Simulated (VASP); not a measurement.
# SiAu3 (Fm-3m) in VASP: band structure with revTPSS+D3

Aim: the band structure of SiAu3 with revTPSS+D3.

Program: VASP 6.6.1. These are calculated values, not measurements. Logs are shortened: lines on timing, memory, paths and dates and some standing lists are left out, and cuts for length are marked.

**1. The undisturbed crystal**

The structure is cubic, space group Fm-3m (No. 225). Conventional cell: a = 6.571 Å, b = 6.571 Å, c = 6.571 Å, α = 90.00°, β = 90.00°, γ = 90.00°. Around Au (site symmetry m-3m) lie 8 Au at 2.85 Å. Around Au (site symmetry -43m) lie 4 Si at 2.85 Å and 4 Au at 2.85 Å. Si (site symmetry m-3m) is surrounded by 8 Au at 2.85 Å.

The cell comes from a database or a generator and needn't be the stable form of this composition.

**2. Band structure, revTPSS+D3 (atoms moved at random, drawn with an rms of 0.02 Å)**

Contents of INCAR:

```
PREC = Accurate
ENCUT = 520
EDIFF = 1E-7
ISMEAR = 0
SIGMA = 0.1
LREAL = False
LASPH = True
NELM = 100
ALGO = Normal
ISIF = 2
LWAVE = False
LCHARG = False
LMAXMIX = 4
METAGGA = RTPSS
LMIXTAU = True
IVDW = 11
VDW_S6 = 1.0
VDW_S8 = 1.3666
VDW_SR = 1.3491
VDW_SR8 = 1.0
NBANDS = 26
```

Contents of KPOINTS:

```
Automatic mesh
0
Gamma
  7 7 7
```

Contents of POSCAR:

```
SiAu3
1.0
    0.0000000000      3.2857340000      3.2857340000
    3.2857340000      0.0000000000      3.2857340000
    3.2857340000      3.2857340000      0.0000000000
Au Si
3 1
Direct
    0.5018620000      0.5000510000      0.5012770000
    0.7461440000      0.7529500000      0.7533400000
    0.2489920000      0.2532300000      0.2528200000
    0.0002430000      0.0059560000     -0.0037160000
```

Contents of KPOINTS_OPT:

```
path GXWKGLUWLK,UX
20
line-mode
reciprocal
 0.0000000000  0.0000000000  0.0000000000  G
 0.5000000000  0.0000000000  0.5000000000  X

 0.5000000000  0.0000000000  0.5000000000  X
 0.5000000000  0.2500000000  0.7500000000  W

 0.5000000000  0.2500000000  0.7500000000  W
 0.3750000000  0.3750000000  0.7500000000  K

 0.3750000000  0.3750000000  0.7500000000  K
 0.0000000000  0.0000000000  0.0000000000  G

 0.0000000000  0.0000000000  0.0000000000  G
 0.5000000000  0.5000000000  0.5000000000  L

 0.5000000000  0.5000000000  0.5000000000  L
 0.6250000000  0.2500000000  0.6250000000  U

 0.6250000000  0.2500000000  0.6250000000  U
 0.5000000000  0.2500000000  0.7500000000  W

 0.5000000000  0.2500000000  0.7500000000  W
 0.5000000000  0.5000000000  0.5000000000  L

 0.5000000000  0.5000000000  0.5000000000  L
 0.3750000000  0.3750000000  0.7500000000  K

 0.6250000000  0.2500000000  0.6250000000  U
 0.5000000000  0.0000000000  0.5000000000  X
```

Potentials or basis: VASP PAW PBE potentials, release 64 (Au, Si).

Command:

```sh
$ cat potpaw_PBE.64/Au/POTCAR potpaw_PBE.64/Si/POTCAR > POTCAR
$ mpirun -np 1 vasp_std > vasp.out
```

OUTCAR:

```text
PREC = Accurate
   ENCUT = 520
   EDIFF = 1E-7
   ISMEAR = 0
   LREAL = False
   LASPH = True
   NELM = 100
   ISIF = 2
   METAGGA = RTPSS
   IVDW = 11
 IVDW          = 11

 ion  position               nearest neighbor table
   1  0.502  0.500  0.501-   2 2.83   3 2.83   2 2.84   3 2.84   2 2.84   3 2.85   3 2.86   2 2.87
                             4 3.26   4 3.27   4 3.28   4 3.29   4 3.30   4 3.31
   2  0.746  0.753  0.753-   4 2.83   4 2.83   1 2.83   1 2.84   1 2.84   4 2.85   1 2.87   4 2.87
                             3 3.28   3 3.28   3 3.28   3 3.29   3 3.29   3 3.30
   3  0.249  0.253  0.253-   4 2.82   1 2.83   1 2.84   4 2.85   1 2.85   4 2.86   4 2.86   1 2.86
                             2 3.28   2 3.28   2 3.28   2 3.29   2 3.29   2 3.30
   4  0.000  0.006  0.996-   3 2.82   2 2.83   2 2.83   2 2.85   3 2.85   3 2.86   3 2.86   2 2.87
                             1 3.26   1 3.27   1 3.28   1 3.29   1 3.30   1 3.31

  LATTYP: Found a face centered cubic cell.
 ALAT       =     6.5714680000

  Lattice vectors:

 A1 = (   0.0000000000,   3.2857340000,   3.2857340000)
 A2 = (   3.2857340000,   0.0000000000,   3.2857340000)
 A3 = (   3.2857340000,   3.2857340000,   0.0000000000)

Analysis of symmetry for initial positions (statically):
=====================================================================
 Subroutine PRICEL returns:
 Original cell was already a primitive cell.

 Routine SETGRP: Setting up the symmetry group for a
 face centered cubic supercell.

 Subroutine GETGRP returns: Found  1 space group operations
 (whereof  1 operations were pure point group operations)
 out of a pool of 48 trial point group operations.

The static configuration has the point symmetry C_1 .

Analysis of symmetry for dynamics (positions and initial velocities):
=====================================================================
 Subroutine PRICEL returns:
 Original cell was already a primitive cell.

 Routine SETGRP: Setting up the symmetry group for a
 face centered cubic supercell.

 Subroutine GETGRP returns: Found  1 space group operations
 (whereof  1 operations were pure point group operations)
 out of a pool of 48 trial point group operations.

The dynamic configuration has the point symmetry C_1 .

 Subroutine INISYM returns: Found  1 space group operations
 (whereof  1 operations are pure point group operations),
 and found     1 'primitive' translations

----------------------------------------------------------------------------------------

                                     Primitive cell

  volume of cell :      70.9459

  direct lattice vectors                    reciprocal lattice vectors
     0.000000000  3.285734000  3.285734000    -0.152173000  0.152173000  0.152173000
     3.285734000  0.000000000  3.285734000     0.152173000 -0.152173000  0.152173000
     3.285734000  3.285734000  0.000000000     0.152173000  0.152173000 -0.152173000

  length of vectors
     4.646729585  4.646729585  4.646729585     0.263571368  0.263571368  0.263571368

  position of ions in fractional coordinates (direct lattice)
     0.501862000  0.500051000  0.501277000
     0.746144000  0.752950000  0.753340000
     0.248992000  0.253230000  0.252820000
     0.000243000  0.005956000  0.996284000

  ion indices of the primitive-cell ions
   primitive index   ion index
                 1           1
                 2           2
                 3           3
                 4           4

----------------------------------------------------------------------------------------

 KPOINTS: Automatic mesh

Automatic generation of k-mesh.
 Grid dimensions read from file:
 generate k-points for:    7    7    7

 Generating k-lattice:

  Cartesian coordinates                     Fractional coordinates (reciprocal lattice)
    -0.021739000  0.021739000  0.021739000     0.142857143  0.000000000  0.000000000
     0.021739000 -0.021739000  0.021739000     0.000000000  0.142857143  0.000000000
     0.021739000  0.021739000 -0.021739000     0.000000000  0.000000000  0.142857143

  Length of vectors
     0.037653053  0.037653053  0.037653053

  Shift w.r.t. Gamma in fractional coordinates (k-lattice)
     0.000000000  0.000000000  0.000000000

 Subroutine IBZKPT returns following result:
 ===========================================

 Found    172 irreducible k-points:

 Following reciprocal coordinates:
            Coordinates               Weight
  0.000000  0.000000  0.000000      1.000000
  0.142857  0.000000  0.000000      2.000000
  0.000000  0.142857  0.000000      2.000000
  0.000000  0.000000  0.142857      2.000000
  0.142857  0.142857  0.142857      2.000000
  0.285714  0.000000  0.000000      2.000000
[... 16 lines left out ...]
  0.142857 -0.142857 -0.142857      2.000000
  0.285714  0.285714  0.142857      2.000000
 [... further k-points ...]
   k-points           NKPTS =    172   k-points in BZ     NKDIM =    172   number of bands    NBANDS=     26
   number of dos      NEDOS =    301   number of ions     NIONS =      4
   total plane-waves  NPLWV =  46656
   dimension x,y,z NGX =    36 NGY =   36 NGZ =   36
   dimension x,y,z NGXF=    72 NGYF=   72 NGZF=   72
   ions per type =               3   1
   NGX,Y,Z   is equivalent  to a cutoff of  12.88, 12.88, 12.88 a.u.
   NGXF,Y,Z  is equivalent  to a cutoff of  25.76, 25.76, 25.76 a.u.
 SYSTEM =  unknown system
   PREC   = accura    normal or accurate (medium, high low for compatibility)
   ISTART =      0    job   : 0-new  1-cont  2-samecut
   ICHARG =      2    charge: 1-file 2-atom 10-const
   ISPIN  =      1    spin polarized calculation?
   LNONCOLLINEAR =      F non collinear calculations
   LSORBIT =      F    spin-orbit coupling
   LASPH  =      T    aspherical Exc in radial PAW
   ENCUT  =  520.0 eV  38.22 Ry    6.18 a.u.   8.64  8.64  8.64*2*pi/ulx,y,z
   NELM   =    100;   NELMIN=  2; NELMDL= -5     # of ELM steps
   EDIFF  = 0.1E-06   stopping-criterion for ELM
   LREAL  =      F    real-space projection
   EDIFFG = 0.1E-05   stopping-criterion for IOM
   NSW    =      0    number of steps for IOM
   IBRION =     -1    ionic relax: 0-MD 1-quasi-New 2-CG
   NFREE  =      0    steps in history (QN), initial steepest desc. (CG)
   ISIF   =      2    stress and relaxation
   ISYM   =      2    0-nonsym 1-usesym 2-fastsym
   POTIM  = 0.5000    time-step for ionic-motion
   TEBEG  =    0.0;   TEEND  =   0.0 temperature during run
   PSTRESS=    0.0 pullay stress
   NELECT =      37.0000    total number of electrons
   NUPDOWN=      -1.0000    fix difference up-down
   EMIN   =  10.00;   EMAX   =-10.00  energy-range for DOS
   EFERMI =   0.00;   METHOD = LEGACY
   ISMEAR =     0;   SIGMA  =   0.10  broadening in eV -4-tet -1-fermi 0-gaus
   EFERMI_NEDOS =   21; number of points for ismear=-14 and -15
   IALGO  =     38    algorithm
   IMIX   =      4    mixing-type and parameters
     AMIX     =   0.40;   BMIX     =  1.00
     AMIX_MAG =   1.60;   BMIX_MAG =  1.00
  volume/ion in A,a.u.               =      17.74       119.69
  Fermi-wavevector in a.u.,A,eV,Ry     =   1.317750  2.490186 23.626039  1.736465
  Thomas-Fermi vector in A             =   2.447769
   LORBIT       =      0    0 simple, 1 ext, 2 COOP (PROOUT), +10 PAW based schemes
   METAGGA = RTPSS    functional components
   LHFCALC =     F    Hartree Fock is set to
   AEXX    =    0.0000 exact exchange contribution
   IVDW    =    11    specifies the selected vdW correction
   LEPSILON=     F    determine dielectric tensor
   LRPA    =     F    only Hartree local field effects (RPA)
 non-spin polarized calculation
 Gauss-broadening in eV      SIGMA  =   0.10
  energy-cutoff  :      520.00
  volume of cell :       70.95
 maximum number of plane-waves:      1923
   NGX = 17   NGY = 17   NGZ = 17

 number of electron      37.0000000 magnetization

 Free energy of the ion-electron system (eV)
  ---------------------------------------------------
  ext. energy  EPLUGINS =         0.00000000
  ---------------------------------------------------
  free energy    TOTEN  =       108.46407421 eV

  energy without entropy =      108.46613161  energy(sigma->0) =      108.46510291

 E-fermi :   8.8091     XC(G=0): -12.2208

 val. band max:        8.8044836496   @ k =   0.2857   0.2857  -0.4286
 cond. band min:       8.9794034310   @ k =  -0.1429   0.1429   0.0000
 fundamental gap:      0.1749197814
 Fermi energy:         8.8090853308

 k-point     1 :       0.0000    0.0000    0.0000
  band No.  band energies     occupation
      1      -2.1829      2.00000
      2       2.4043      2.00000
      3       2.4065      2.00000
      4       2.6629      2.00000
      5       2.6674      2.00000
      6       2.6717      2.00000
[... 18 lines left out ...]
     25      15.0947      0.00000
     26      15.1061      0.00000

 k-point     2 :       0.1429    0.0000    0.0000
  band No.  band energies     occupation
      1      -1.9514      2.00000
      2       2.3729      2.00000
      3       2.3838      2.00000
      4       2.4201      2.00000
      5       2.8389      2.00000
      6       2.8432      2.00000
[... 18 lines left out ...]
     25      15.2388      0.00000
     26      15.2411      0.00000

 k-point     3 :       0.0000    0.1429    0.0000
  band No.  band energies     occupation
      1      -1.9515      2.00000
      2       2.3773      2.00000
      3       2.3823      2.00000
      4       2.4166      2.00000
      5       2.8356      2.00000
      6       2.8439      2.00000
[... 572 lines left out ...]
 k-point    23 :       0.1429   -0.1429   -0.1429
  band No.  band energies     occupation
      1      -1.3722      2.00000
      2       1.7415      2.00000
      3       2.6379      2.00000
      4       2.6783      2.00000
      5       2.8963      2.00000
      6       3.0636      2.00000
[... 18 lines left out ...]
     25      15.3932      0.00000
     26      17.1707      0.00000

 k-point    24 :       0.2857    0.2857    0.1429
  band No.  band energies     occupation
      1      -1.3732      2.00000
      2       1.7431      2.00000
      3       2.6346      2.00000
      4       2.6784      2.00000
      5       2.8954      2.00000
      6       3.0606      2.00000
[... 18 lines left out ...]
     25      15.3851      0.00000
     26      17.1585      0.00000

 [... further k-points ...]

------------------------ aborting loop because EDIFF is reached ----------------------------------------

 Edisp (eV)   -2.89109

 E8    (eV) :    -2.2285

  FORCE on cell =-STRESS in cart. coord.  units (eV):
  Direction    XX          YY          ZZ          XY          YZ          ZX
  --------------------------------------------------------------------------------------
  -------------------------------------------------------------------------------------
  Total      -5.06772    -5.06572    -5.06464     0.04909    -0.00502     0.03392
  in kB    -114.44472  -114.39956  -114.37519     1.10858    -0.11337     0.76595
  external pressure =     -114.41 kB  Pullay stress =        0.00 kB

 VOLUME and BASIS-vectors are now :
 -----------------------------------------------------------------------------
  energy-cutoff  :      520.00
  volume of cell :       70.95
      direct lattice vectors                 reciprocal lattice vectors
     0.000000000  3.285734000  3.285734000    -0.152173000  0.152173000  0.152173000
     3.285734000  0.000000000  3.285734000     0.152173000 -0.152173000  0.152173000
     3.285734000  3.285734000  0.000000000     0.152173000  0.152173000 -0.152173000

 POSITION                                       TOTAL-FORCE (eV/Angst)
 -----------------------------------------------------------------------------------
      3.29010      3.29605      3.29202         0.079731     -0.033399     -0.024094
      4.94927      4.92691      4.92562        -0.040004      0.037776      0.029196
      1.66275      1.64882      1.65017        -0.039102      0.004518     -0.011468
      3.29309      3.27432      0.02037        -0.000624     -0.008895      0.006367
 -----------------------------------------------------------------------------------
    total drift:                                0.000037      0.000046     -0.000040

  FREE ENERGIE OF THE ION-ELECTRON SYSTEM (eV)
  ---------------------------------------------------
  free  energy   TOTEN  =       105.5729824156 eV

  energy  without entropy=      105.5750398159  energy(sigma->0) =      105.57401112
```

Run time: 13 min. Hardware: 1 thread of Intel Xeon 6975P-C (Granite Rapids), shared host; peak memory 0.55 GiB.

Results:

* Free energy: 105.5730 eV
* Pressure: -11.4 GPa
* Largest force: 0.090 eV/Å
* Band gap along the path: none (metal or under the smearing width)
* Dispersion energy per atom: -0.723 eV

Forces on the atoms (eV/Å):
```
Au   0.080 -0.033 -0.024
Au  -0.040  0.038  0.029
Au  -0.039  0.005 -0.011
Si  -0.001 -0.009  0.006
```

Levels at the corners of the path, in eV from the Fermi level:
| point | band 17 | band 18 | band 19 | band 20 | band 21 | band 22 |
| --- | --- | --- | --- | --- | --- | --- |
| Γ | -1.88 | 1.75 | 1.75 | 1.75 | 2.56 | 3.94 |
| X | -2.68 | -2.62 | -2.61 | 0.37 | 1.12 | 5.97 |
| X | -2.68 | -2.62 | -2.61 | 0.37 | 1.12 | 5.97 |
| W | -2.54 | -2.53 | -2.53 | 3.23 | 3.56 | 3.87 |
| W | -2.54 | -2.53 | -2.53 | 3.23 | 3.56 | 3.87 |
| K | -2.82 | -2.41 | -1.29 | 0.63 | 3.46 | 4.98 |
| K | -2.82 | -2.41 | -1.29 | 0.63 | 3.46 | 4.98 |
| Γ | -1.88 | 1.75 | 1.75 | 1.75 | 2.56 | 3.94 |
| Γ | -1.88 | 1.75 | 1.75 | 1.75 | 2.56 | 3.94 |
| L | -2.66 | -0.53 | 1.64 | 1.66 | 2.85 | 2.89 |
| L | -2.66 | -0.53 | 1.64 | 1.66 | 2.85 | 2.89 |
| U | -2.82 | -2.41 | -1.29 | 0.63 | 3.46 | 4.98 |
| U | -2.82 | -2.41 | -1.29 | 0.63 | 3.46 | 4.98 |
| W | -2.54 | -2.53 | -2.53 | 3.23 | 3.56 | 3.87 |
| W | -2.54 | -2.53 | -2.53 | 3.23 | 3.56 | 3.87 |
| L | -2.66 | -0.53 | 1.64 | 1.66 | 2.85 | 2.89 |
| L | -2.66 | -0.53 | 1.64 | 1.66 | 2.85 | 2.89 |
| K | -2.82 | -2.41 | -1.29 | 0.63 | 3.46 | 4.98 |
| U | -2.82 | -2.41 | -1.29 | 0.63 | 3.46 | 4.98 |
| X | -2.68 | -2.62 | -2.61 | 0.37 | 1.12 | 5.97 |

Caveat: the PAW data sets were made with another functional, which shifts forces and pressure a little; spin-orbit coupling is left out, which moves the levels of the heavy elements; pairwise dispersion overbinds metals, which lowers pressure and volume.
